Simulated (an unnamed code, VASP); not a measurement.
# GaAs in two plane-wave programs, part 2 of 2

One calculation is typed for both programs; each brings its own data sets and cutoff. How far apart do they land?

VASP 6.6.1 and the unnamed code.

So far: The starting structure; VASP: zone-centre phonons, PBEsol with D3(BJ).

### 3. The unnamed code: zone-centre phonons, PBEsol with D3(BJ)

Level of this step: the unnamed code beside VASP: Kohn-Sham DFT, plane waves, PBEsol with D3(BJ) (unnamed code).

The unnamed code runs on its default PAW (the set named soft_2) files.

The same cell, functional, mesh and smearing now go to the unnamed code, which takes its cutoff from its data sets.

Input file input.yaml:

```yaml
crystal:
  lattice:
    - [0.0, 2.8026846364, 2.8026846364]
    - [2.8026846364, 0.0, 2.8026846364]
    - [2.8026846364, 2.8026846364, 0.0]
  atoms:
    - { symbol: As, position: [0.75, 0.75, 0.75] }
    - { symbol: Ga, position: [0.0, 0.0, 0.0] }
hamiltonian:
  xc: pbesol
  pseudopotentials: { kind: paw }
  dispersion: d3bj
kpoints:
  mp_grid: { grid: [10, 10, 10] }
scf:
  occupations: { method: gaussian, width: 0.03 }
phonons:
  method: dfpt
  qpoints: [[0, 0, 0]]
```

Launch:

```
$ dft run input.yaml --threads 4 --pin off --max-ram 9216MiB --backend cpu --events-out ev --progress --plain --runs-dir out
```

Numbers of over 12 decimals in the logs are rounded to 6 here.

Output:

```text
zone centre: on kpoints.mp_grid the ground state, and the responses unless they are solved on pairs of k-points, stand on 102 of the mesh's 1000 k-points, reduced under 8 symmetry operations, with k and −k counted as one. Each operation leaves every solved displacement unchanged or reverses it
Engine: dft, aarch64-unknown-linux-gnu
Pseudopotentials: kind: paw
Pseudopotential: As, paw, valence charge 15, recommended cutoff 420 eV (normal), As.paw
Pseudopotential: Ga, paw, valence charge 13, recommended cutoff 420 eV (normal), Ga.paw
Functional definition: PBEsol
  exchange = pbesol_x
  correlation = pbesol_c
Crystal: 2 atoms, lattice volume = 44.030 Å³
Basis set: ecut = 420 eV, 869 PW (Γ), exchange–correlation on 54×54×54 points (8 copies of the dense FFT grid, shifted against one another)
Bands: 18, of which v1, the nominal top of the filled ones, is band 14 counted from 1 (13 counted from 0)
Symmetry: 24 space group operations
k-points: 102 of 1000 (irreducible under 8 space group operations, time reversal used)
Non-local potential: As, projectors of the file, l = 0: 2, l = 1: 2, l = 2: 3, l = 3: 1
Non-local potential: Ga, projectors of the file, l = 0: 2, l = 1: 2, l = 2: 3, l = 3: 1
PAW form: soft (Blöchl's): semilocal exchange-correlation on the pseudo side does not see the compensation charge
PAW frozen core: As, regenerated for the run's functional, and the local potential with it (the file was generated under x = pbe(κ = 0.804, μ = 0.219515), c = pbe(β = 0.066725))
PAW frozen core: Ga, regenerated for the run's functional, and the local potential with it (the file was generated under x = pbe(κ = 0.804, μ = 0.219515), c = pbe(β = 0.066725))
PAW one-centre angular grid: As, 590 points (default); XC on 64 Gauss nodes
PAW one-centre angular grid: Ga, 590 points (default); XC on 64 Gauss nodes
Initial density: superposition of atomic densities (neutral atoms: chi_scale 0, normalization atom), corrected by the library's trained network
Initial wavefunctions: pseudopotential atomic-orbital guess
Functional: x = pbesol(κ = 0.804, μ = 0.123457), c = pbesol(β = 0.046)
SCF iter   1: F=—  HF=-8557.467903 eV  |F-HF|=—  |Δ(HF+E_count)|=         —  Δρ=3.34e-3  dr2=7.66e-3  ethr=1.77e-3  ⟨swp⟩=6.0  Hψ=8697  notcnv=0
preconditioner: auto → none  [insulator: Δε(μ)=0.623 eV  Ē_g=15.524 eV  σ=0.030 eV  W_gap=1.00  n_scr=14 (ndim 8)  ℏωp=23.7 eV  f_vac=0.078  D(μ)=0.00/eV (n_scr^D=0)  ε∞_Penn≈3.3]
SCF iter   2: F=—  HF=-8557.464817 eV  |F-HF|=—  |Δ(HF+E_count)|=   3.09e-3  Δρ=1.20e-3  dr2=5.44e-4  ethr=2.74e-5  ⟨swp⟩=2.3  Hψ=3738  notcnv=0
SCF iter   3: F=—  HF=-8557.464847 eV  |F-HF|=—  |Δ(HF+E_count)|=   2.95e-5  Δρ=4.34e-4  dr2=8.22e-5  ethr=1.94e-6  ⟨swp⟩=2.0  Hψ=2754  notcnv=0
SCF iter   4: F=—  HF=-8557.464846 eV  |F-HF|=—  |Δ(HF+E_count)|=   3.87e-7  Δρ=2.15e-4  dr2=1.22e-5  ethr=2.94e-7  ⟨swp⟩=2.0  Hψ=2754  notcnv=0
SCF iter   5: F=—  HF=-8557.464852 eV  |F-HF|=—  |Δ(HF+E_count)|=   5.39e-6  Δρ=3.66e-5  dr2=3.22e-7  ethr=4.36e-8  ⟨swp⟩=2.0  Hψ=2754  notcnv=0
SCF iter   6: F=—  HF=-8557.464851 eV  |F-HF|=—  |Δ(HF+E_count)|=   5.06e-7  Δρ=3.23e-6  dr2=3.25e-9  ethr=1.15e-9  ⟨swp⟩=2.0  Hψ=2206  notcnv=0
SCF iter   7: F=—  HF=-8557.464851 eV  |F-HF|=—  |Δ(HF+E_count)|=   2.32e-9  Δρ=9.54e-7  dr2=1.84e-10  ethr=1.16e-11  ⟨swp⟩=2.0  Hψ=3264  notcnv=0
SCF iter   8: F=-8557.464851 eV  HF=-8557.464851 eV  |F-HF|=1.82e-12  |Δ(HF+E_count)|=  3.35e-10  Δρ=7.78e-8  dr2=1.50e-12  ethr=1.00e-12  ⟨swp⟩=4.0  Hψ=9262  notcnv=0
SCF 1 converged in 8 iterations: F = -8557.464851 eV  dr2 = 1.50e-12
  greatest PAW one-centre occupation: 0.999 electrons in one spin orbital (limit 2), on the As atom at site 0 (counted from 0), in its partial waves of l = 2
DFPT response loops at Γ: preconditioner auto → none (the input reference at scf.mixing.eps_inf says where Resta's filter doesn't serve); β = 0.50; Broyden in place of MSR1
SCF converged after 8 iterations
Free energy (F): -8557.464851 eV
Harris-Foulkes:  -8557.464851 eV  (|F-HF|=1.82e-12)
Internal energy: -8557.464851 eV  (E = F + TS)
E sigma→0 (E₀):  -8557.464851 eV
Fermi energy:    8.722410 eV
--- Per-component energies (eV) ---
  E_band       = -307.780456
  E_kinetic    = 220.156826
  E_local      = -3881.166898  (includes V_loc(G=0)·N_el)
  E_nonlocal   = -242.331862
  E_hartree    = 1956.914336
  E_xc         = -147.670411
  E_vxc        = -137.991506  (∫ρ·V_xc dr)
  E_paw        = -3742.585192  (= ΣΔE_a)
  E_vpaw       = -180.275564  (= ΣTr[D̂ρ^β])
  E_aug_tail   = -0.000097  (compensation charges beyond the density's cutoff)
  E_ewald      = -2721.996811
  E_disp       = -0.614148  (pairwise vdW)
  E_core_change = 1.829407  (= ΣΔE_core)
  E_smearing   = -0.000000  (= −TS)
  E_closure    = 0.000000  (closes the sum)
  Σ components = -8557.464851   (vs F -8557.464851, Δ=0.00e0)
--- Band table (eV; the first three rows and the last of 102) ---
  k-point 0: bands = [... 10 lower, -4.5369, 8.4043, 8.4043, 8.4043, 9.0390, 12.1112, 12.1112, 12.1112]
  k-point 1: bands = [... 10 lower, -4.4141, 6.8901, 8.2375, 8.2375, 9.9641, 12.3562, 12.3562, 12.3756]
  k-point 2: bands = [... 10 lower, -4.0617, 5.0536, 7.8804, 7.8804, 10.0216, 12.8281, 12.8281, 13.5979]
  k-point 101: bands = [... 10 lower, -1.8513, 1.6248, 4.7888, 4.9614, 12.2475, 12.4692, 14.7302, 15.0939]
--- Phonons (Γ-DFPT): 2 representative perturbations + reference, on 102 of 1000 k-points (Σ response iterations 6) ---
  k mesh reduced under 8 symmetry operations, with k and −k counted as one. Each operation leaves every solved displacement unchanged or reverses it
  ASR residual: 4.507e-5 → 0.000e0 eV/Å²; symmetrization residual: 5.400e-7 eV/Å²
  pairwise dispersion correction: d3bj (s6 = 1.0, s8 = 2.9491, a1 = 0.4466, a2_bohr = 6.1742), with the weights of each atom's references fixed at the reference crystal's, and the forces and stress that the weights' published response gives there kept as a pressure on the atom's counted neighbours (hamiltonian.dispersion)
  ASR residual per site (eV/Å²): 4.51e-5 1.77e-6
  Γ frequencies (cm⁻¹): 0.00 0.00 0.00 271.86 271.86 271.86
  non-analytic LO–TO correction: not included (Born effective charges unavailable; polar crystals: no LO–TO splitting at Γ)
--- Phonons (arbitrary-q DFPT): 1 explicit q-point ---
  q = [0, 0, 0] (of the zone-centre solve; hermiticity 1.10e-7, symmetrization 4.38e-13): -0.00 -0.00 0.00 271.86 271.86 271.86
  sum rule: each row above includes the acoustic sum rule's correction from the zone centre's row sums; it moved no ω² by more than (0.40 cm⁻¹)²
```

It took 13 s on 4 threads of Arm Neoverse N1, shared host; peak memory 0.55 GiB; 49 s of CPU time.

Reading the cycles: dr2 is the Hartree energy of the density residual (eV), the measure of convergence; HF is the Harris–Foulkes estimate of the energy, which meets the free energy F at convergence.

### 4. Side by side

Known differences besides the PAW data sets themselves: the data sets hold 28 valence electrons in the unnamed code (default PAW (the set named soft_2) files) and 18 in VASP; the cutoff is 420 eV in the unnamed code and 450 eV in VASP; the unnamed code makes its cores anew for this functional, VASP keeps those of its PBE data sets; VASP leaves aspherical gradient terms in its spheres out (LASPH is not set), the unnamed code keeps them; the unnamed code takes the dispersion share of the force constants at frozen C6 weights, VASP differentiates the full forces; VASP uses finite displacements, the unnamed code perturbation theory. Total energies have different zeros and are not compared.

The two programs side by side:

```
          quantity  unnamed  VASP  difference
mode 4 to 6 (cm⁻¹)   271.9  272.2     -0.12 %
```

### 5. What came out

| Quantity | Value |
| --- | --- |
| difference in mode 4 to 6 (zone-centre phonons, PBEsol with D3(BJ)) | -0.12 % |

The difference in mode 4 to 6 is -0.12 % (zone-centre phonons, PBEsol with D3(BJ)), within the 3 % picked in this series as the mark of a large difference. 1 further run on this material is not shown. How closely two codes agree says nothing of how well the functional describes the real material.

[Lines on the potential files, build, host, timing and source positions are cut from VASP's logs without a mark.]

[Logs are printed without paths, hosts, clocks, repeated set-up lines and the standing remarks that a program may print on its own settings, such as how far it seeks lower states.]

[Hosts, paths, dates, database ids (printed as entryN), source tags and the programs' standing remarks are cut or masked in the printed files.]
